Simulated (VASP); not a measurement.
NaTiO2: equation of state with PBEsol

Crystal: NaTiO2.

```
Ti Na O
1.0
     1.50659    0.86983    5.39905
    -1.50659    0.86983    5.39905
     0.00000   -1.73966    5.39905
Ti Na O
1 1 2
Cartesian
  0.0000 0.0000 8.0986
  0.0000 0.0000 0.0000
  0.0000 0.0000 3.8257
  0.0000 0.0000 12.3714
```

The cell comes from a database or a generator and needn't be the stable form of this composition.

- Program: VASP 6.6.1
- Task: equation of state
- Functional: PBEsol
- Potentials or basis: VASP PAW PBE potentials, release 64 (Ti_sv, Na_pv, O)
- Cutoff: 520 eV
- k mesh: 10 × 10 × 10
- Occupations: fermi-dirac, width 0.05 eV
- Spin: no spin polarisation

```json
{"Equilibrium volume": "10.41 Å³/atom", "Bulk modulus at fixed shape and positions": "170 GPa", "Pressure derivative of the bulk modulus": "4.4"}
```

Energy against volume, from the lowest point:
```
volume (Å³/atom)  energy (meV/atom)
           9.976              10.27
          10.188               2.57
          10.401               0.00
          10.613               2.04
          10.825               8.21
          11.038              18.09
          11.250              31.27
```

All runs of the series together: 16 min on 1 thread of Intel(R) Xeon(R) 6975P-C (Granite Rapids) (shared host).

Caveat: the cell was scaled at fixed shape and fractional positions, which overstates the stiffness of a crystal with free parameters, most of all of layers and chains; the PAW data sets were made with another functional, which shifts forces and pressure a little.
